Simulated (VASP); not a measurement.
# LaSb (Fm-3m) in VASP: single point with PBEsol

Aim: the single point of LaSb with PBEsol.

Everything below comes from runs of VASP 6.6.1. Logs are shortened: lines on timing, memory, paths and dates and some standing lists are left out, and cuts for length are marked.

## (1) The cell of the first run

Symmetry: Fm-3m, No. 225, cubic system. Conventional cell: a = 6.490 Å, b = 6.490 Å, c = 6.490 Å, α = 90.00°, β = 90.00°, γ = 90.00°. La (site symmetry m-3m) has 6 Sb at 3.25 Å within 4.3 Å. Sb (site symmetry m-3m) has 6 La at 3.25 Å within 4.3 Å.

## (2) Single point, PBEsol

INCAR

```
PREC = Accurate ; ENCUT = 500
EDIFF = 1E-6 ; ISMEAR = -1
SIGMA = 0.2 ; LREAL = False
LASPH = True ; NELM = 200
ALGO = Normal ; ISIF = 2
LWAVE = False ; LCHARG = True
GGA = PS ; LELF = True
LVHAR = True ; NBANDS = 15
GGA_COMPAT = False ; LMAXMIX = 6
```

KPOINTS

```
regular mesh
0
Gamma
  6 6 6
```

POSCAR

```
LaSb
1.0
    0.0000000000      3.2450000000      3.2450000000
    3.2450000000      0.0000000000      3.2450000000
    3.2450000000      3.2450000000      0.0000000000
La Sb
1 1
Direct
    0.0000000000      0.0000000000      0.0000000000
    0.5000000000      0.5000000000      0.5000000000
```

Potentials or basis: VASP PAW PBE potentials, release 64 (La, Sb).

The run is started by

```
$ cat potpaw_PBE.64/La/POTCAR potpaw_PBE.64/Sb/POTCAR > POTCAR
$ mpirun -np 1 vasp_std > vasp.out
```

OUTCAR:

```text
PREC = Accurate
   ENCUT = 500
   EDIFF = 1E-6
   ISMEAR = -1
   LREAL = False
   LASPH = True
   NELM = 200
   ISIF = 2
   GGA = PS

 ion  position               nearest neighbor table
   1  0.000  0.000  0.000-   2 3.25   2 3.25   2 3.25   2 3.25   2 3.25   2 3.25
   2  0.500  0.500  0.500-   1 3.25   1 3.25   1 3.25   1 3.25   1 3.25   1 3.25

  LATTYP: Found a face centered cubic cell.
 ALAT       =     6.4900000000

  Lattice vectors:

 A1 = (   0.0000000000,   3.2450000000,   3.2450000000)
 A2 = (   3.2450000000,   0.0000000000,   3.2450000000)
 A3 = (   3.2450000000,   3.2450000000,   0.0000000000)

Analysis of symmetry for initial positions (statically):
=====================================================================
 Subroutine PRICEL returns:
 Original cell was already a primitive cell.

 Routine SETGRP: Setting up the symmetry group for a
 face centered cubic supercell.

 Subroutine GETGRP returns: Found 48 space group operations
 (whereof 48 operations were pure point group operations)
 out of a pool of 48 trial point group operations.

The static configuration has the point symmetry O_h .

Analysis of symmetry for dynamics (positions and initial velocities):
=====================================================================
 Subroutine PRICEL returns:
 Original cell was already a primitive cell.

 Routine SETGRP: Setting up the symmetry group for a
 face centered cubic supercell.

 Subroutine GETGRP returns: Found 48 space group operations
 (whereof 48 operations were pure point group operations)
 out of a pool of 48 trial point group operations.

The dynamic configuration has the point symmetry O_h .

 Subroutine INISYM returns: Found 48 space group operations
 (whereof 48 operations are pure point group operations),
 and found     1 'primitive' translations

----------------------------------------------------------------------------------------

                                     Primitive cell

  volume of cell :      68.3399

  direct lattice vectors                    reciprocal lattice vectors
     0.000000000  3.245000000  3.245000000    -0.154083205  0.154083205  0.154083205
     3.245000000  0.000000000  3.245000000     0.154083205 -0.154083205  0.154083205
     3.245000000  3.245000000  0.000000000     0.154083205  0.154083205 -0.154083205

  length of vectors
     4.589123010  4.589123010  4.589123010     0.266879940  0.266879940  0.266879940

  position of ions in fractional coordinates (direct lattice)
     0.000000000  0.000000000  0.000000000
     0.500000000  0.500000000  0.500000000

  ion indices of the primitive-cell ions
   primitive index   ion index
                 1           1
                 2           2

----------------------------------------------------------------------------------------

 KPOINTS: regular mesh

Automatic generation of k-mesh.
 Grid dimensions read from file:
 generate k-points for:    6    6    6

 Generating k-lattice:

  Cartesian coordinates                     Fractional coordinates (reciprocal lattice)
    -0.025680534  0.025680534  0.025680534     0.166666667  0.000000000  0.000000000
     0.025680534 -0.025680534  0.025680534     0.000000000  0.166666667  0.000000000
     0.025680534  0.025680534 -0.025680534     0.000000000  0.000000000  0.166666667

  Length of vectors
     0.044479990  0.044479990  0.044479990

  Shift w.r.t. Gamma in fractional coordinates (k-lattice)
     0.000000000  0.000000000  0.000000000

 Subroutine IBZKPT returns following result:
 ===========================================

 Found     16 irreducible k-points:

 Following reciprocal coordinates:
            Coordinates               Weight
  0.000000  0.000000  0.000000      1.000000
  0.166667  0.000000  0.000000      8.000000
  0.333333  0.000000  0.000000      8.000000
  0.500000  0.000000  0.000000      4.000000
  0.166667  0.166667  0.000000      6.000000
  0.333333  0.166667  0.000000     24.000000
[... 8 lines left out ...]
 -0.333333  0.333333  0.166667     24.000000
 -0.333333  0.500000  0.166667     12.000000
   k-points           NKPTS =     16   k-points in BZ     NKDIM =     16   number of bands    NBANDS=     15
   number of dos      NEDOS =    301   number of ions     NIONS =      2
   total plane-waves  NPLWV =  46656
   dimension x,y,z NGX =    36 NGY =   36 NGZ =   36
   dimension x,y,z NGXF=    72 NGYF=   72 NGZF=   72
   ions per type =               1   1
   NGX,Y,Z   is equivalent  to a cutoff of  13.04, 13.04, 13.04 a.u.
   NGXF,Y,Z  is equivalent  to a cutoff of  26.08, 26.08, 26.08 a.u.
 SYSTEM =  unknown system
   PREC   = accura    normal or accurate (medium, high low for compatibility)
   ISTART =      0    job   : 0-new  1-cont  2-samecut
   ICHARG =      2    charge: 1-file 2-atom 10-const
   ISPIN  =      1    spin polarized calculation?
   LNONCOLLINEAR =      F non collinear calculations
   LSORBIT =      F    spin-orbit coupling
   LASPH  =      T    aspherical Exc in radial PAW
   ENCUT  =  500.0 eV  36.75 Ry    6.06 a.u.   8.37  8.37  8.37*2*pi/ulx,y,z
   NELM   =    200;   NELMIN=  2; NELMDL= -5     # of ELM steps
   EDIFF  = 0.1E-05   stopping-criterion for ELM
   LREAL  =      F    real-space projection
   EDIFFG = 0.1E-04   stopping-criterion for IOM
   NSW    =      0    number of steps for IOM
   IBRION =     -1    ionic relax: 0-MD 1-quasi-New 2-CG
   NFREE  =      0    steps in history (QN), initial steepest desc. (CG)
   ISIF   =      2    stress and relaxation
   ISYM   =      2    0-nonsym 1-usesym 2-fastsym
   POTIM  = 0.5000    time-step for ionic-motion
   TEBEG  =    0.0;   TEEND  =   0.0 temperature during run
   PSTRESS=    0.0 pullay stress
   NELECT =      16.0000    total number of electrons
   NUPDOWN=      -1.0000    fix difference up-down
   EMIN   =  10.00;   EMAX   =-10.00  energy-range for DOS
   EFERMI =   0.00;   METHOD = LEGACY
   ISMEAR =    -1;   SIGMA  =   0.20  broadening in eV -4-tet -1-fermi 0-gaus
   EFERMI_NEDOS =   21; number of points for ismear=-14 and -15
   IALGO  =     38    algorithm
   IMIX   =      4    mixing-type and parameters
     AMIX     =   0.40;   BMIX     =  1.00
     AMIX_MAG =   1.60;   BMIX_MAG =  1.00
  volume/ion in A,a.u.               =      34.17       230.59
  Fermi-wavevector in a.u.,A,eV,Ry     =   1.008998  1.906729 13.851767  1.018076
  Thomas-Fermi vector in A             =   2.141899
   LORBIT       =      0    0 simple, 1 ext, 2 COOP (PROOUT), +10 PAW based schemes
   GGA     = PS    functional components
   LHFCALC =     F    Hartree Fock is set to
   AEXX    =    0.0000 exact exchange contribution
   IVDW    =     0    specifies the selected vdW correction
   LEPSILON=     F    determine dielectric tensor
   LRPA    =     F    only Hartree local field effects (RPA)
 non-spin polarized calculation
  energy-cutoff  :      500.00
  volume of cell :       68.34
 maximum number of plane-waves:      1807
 NGX is ok and might be reduce to    36
   NGX = 17   NGY = 17   NGZ = 17

 number of electron      15.9999999 magnetization

 Free energy of the ion-electron system (eV)
  ---------------------------------------------------
  ext. energy  EPLUGINS =         0.00000000
  ---------------------------------------------------
  free energy    TOTEN  =       -12.43351615 eV

  energy without entropy =      -12.35572899  energy(sigma->0) =      -12.39462257

 E-fermi :   6.6424     XC(G=0):  -9.5343

 val. band max:        6.5385165654   @ k =   0.3333   0.3333   0.0000
 cond. band min:       6.7941916845   @ k =   0.0000   0.0000   0.0000
 fundamental gap:      0.2556751191
 Fermi energy:         6.6423540126

 k-point     1 :       0.0000    0.0000    0.0000
  band No.  band energies     occupation
      1     -25.9101      2.00000
      2      -9.5290      2.00000
      3      -9.5290      2.00000
      4      -9.5290      2.00000
      5      -2.3935      2.00000
      6       6.7942      0.63765
      7       6.7942      0.63765
      8       6.7942      0.63764
      9       7.8169      0.00561
     10       7.8169      0.00561
     11       7.8169      0.00561
     12       8.5390      0.00015
     13       8.5390      0.00015
     14       8.6070      0.00011
     15       9.0107      0.00001

 k-point     2 :       0.1667    0.0000    0.0000
  band No.  band energies     occupation
      1     -25.9055      2.00000
      2      -9.6214      2.00000
      3      -9.5325      2.00000
      4      -9.5325      2.00000
      5      -2.1042      2.00000
      6       5.5588      1.99117
      7       6.0436      1.90460
      8       6.0436      1.90460
      9       7.9227      0.00331
     10       8.1185      0.00125
     11       8.1185      0.00125
     12       8.8104      0.00004
     13       8.8121      0.00004
     14       8.8121      0.00004
     15       9.0136      0.00001

 k-point     3 :       0.3333    0.0000    0.0000
  band No.  band energies     occupation
      1     -25.8962      2.00000
      2      -9.7949      2.00000
      3      -9.5393      2.00000
      4      -9.5393      2.00000
      5      -1.4556      2.00000
      6       3.9968      2.00000
      7       5.2180      1.99839
      8       5.2180      1.99839
      9       8.1811      0.00091
     10       8.5927      0.00012
     11       8.5927      0.00012
     12       8.9039      0.00002
     13       8.9039      0.00002
     14       8.9514      0.00002
     15       9.0195      0.00001

 k-point     4 :       0.5000    0.0000    0.0000
  band No.  band energies     occupation
      1     -25.8915      2.00000
      2      -9.8768      2.00000
      3      -9.5427      2.00000
      4      -9.5427      2.00000
      5      -1.0675      2.00000
      6       3.3109      2.00000
      7       4.9183      1.99964
      8       4.9183      1.99964
      9       8.4609      0.00022
     10       8.7236      0.00006
     11       8.7236      0.00006
     12       8.9217      0.00002
     13       8.9217      0.00002
     14       8.9816      0.00002
     15       9.0224      0.00001
[... 163 lines left out ...]
 k-point    14 :       0.5000    0.3333    0.1667
  band No.  band energies     occupation
      1     -25.8897      2.00000
      2      -9.7630      2.00000
      3      -9.6383      2.00000
      4      -9.5764      2.00000
      5      -1.4960      2.00000
      6       4.2066      1.99999
      7       5.2838      1.99776
      8       5.4360      1.99521
      9       7.8213      0.00549
     10       8.7157      0.00006
     11       8.7688      0.00005
     12       8.8104      0.00004
     13       8.8998      0.00003
     14       8.9596      0.00002
     15       9.0099      0.00001

 k-point    15 :      -0.3333    0.3333    0.1667
  band No.  band energies     occupation
      1     -25.8865      2.00000
      2      -9.7714      2.00000
      3      -9.6647      2.00000
      4      -9.5969      2.00000
      5      -1.4160      2.00000
      6       4.2645      1.99999
      7       5.1166      1.99903
      8       5.2352      1.99824
      9       8.3475      0.00040
     10       8.3906      0.00032
     11       8.7966      0.00004
     12       8.8471      0.00003
     13       8.9064      0.00002
     14       8.9698      0.00002
     15       8.9890      0.00002

 k-point    16 :      -0.3333    0.5000    0.1667
  band No.  band energies     occupation
      1     -25.8848      2.00000
      2      -9.7417      2.00000
      3      -9.6667      2.00000
      4      -9.6424      2.00000
      5      -1.6022      2.00000
      6       5.0672      1.99924
      7       5.1100      1.99906
      8       5.3698      1.99656
      9       7.7168      0.00924
     10       8.6559      0.00008
     11       8.8250      0.00004
     12       8.8567      0.00003
     13       8.8885      0.00003
     14       8.9678      0.00002
     15       9.0130      0.00001

------------------------ aborting loop because EDIFF is reached ----------------------------------------

  FORCE on cell =-STRESS in cart. coord.  units (eV):
  Direction    XX          YY          ZZ          XY          YZ          ZX
  --------------------------------------------------------------------------------------
  -------------------------------------------------------------------------------------
  Total       -0.4280492     -0.4280492     -0.4280492     -0.0000000      0.0000000     -0.0000000
  in kB      -10.0352957    -10.0352957    -10.0352957     -0.0000000      0.0000000     -0.0000000
  external PRESSURE =     -10.0352957 kB  Pullay stress =       0.0000000 kB

 VOLUME and BASIS-vectors are now :
 -----------------------------------------------------------------------------
  energy-cutoff  :      500.00
  volume of cell :       68.34
      direct lattice vectors                 reciprocal lattice vectors
     0.000000000  3.245000000  3.245000000    -0.154083205  0.154083205  0.154083205
     3.245000000  0.000000000  3.245000000     0.154083205 -0.154083205  0.154083205
     3.245000000  3.245000000  0.000000000     0.154083205  0.154083205 -0.154083205

 POSITION                                       TOTAL-FORCE (eV/Angst)
 -----------------------------------------------------------------------------------
      0.00000      0.00000      0.00000         0.000000      0.000000     -0.000000
      3.24500      3.24500      3.24500        -0.000000     -0.000000      0.000000
 -----------------------------------------------------------------------------------
    total drift:                                0.000000      0.000000      0.000000

  FREE ENERGIE OF THE ION-ELECTRON SYSTEM (eV)
  ---------------------------------------------------
  free  energy   TOTEN  =       -12.4335161506 eV

  energy  without entropy=      -12.3557289891  energy(sigma->0) =      -12.39462257
```

Run time: 28 s. Hardware: 1 thread of AMD EPYC 7R13 (Zen 3), shared host; peak memory 0.18 GiB.

What came out:

```yaml
Free_energy: -12.4335 eV
Pressure: -1.0 GPa
Band_gap_on_the_k_mesh: zero (bands 8 and 9 overlap by 0.50 eV)
```

Levels at points of the mesh, in eV from the Fermi level:
```
           k point  band 4  band 5  band 6  band 7  band 8  band 9  band 10  band 11  band 12  band 13
(0.00, 0.00, 0.00)  -16.17   -9.04    0.15    0.15    0.15    1.17     1.17     1.17     1.90     1.90
(0.50, 0.00, 0.00)  -16.19   -7.71   -3.33   -1.72   -1.72    1.82     2.08     2.08     2.28     2.28
(0.50, 0.50, 0.00)  -16.27   -8.46   -1.60   -0.37   -0.35   -0.35     2.15     2.18     2.23     2.23
```

Caveat: the PAW data sets were made with another functional, which shifts forces and pressure a little; spin-orbit coupling is left out, which moves the levels of the heavy elements.
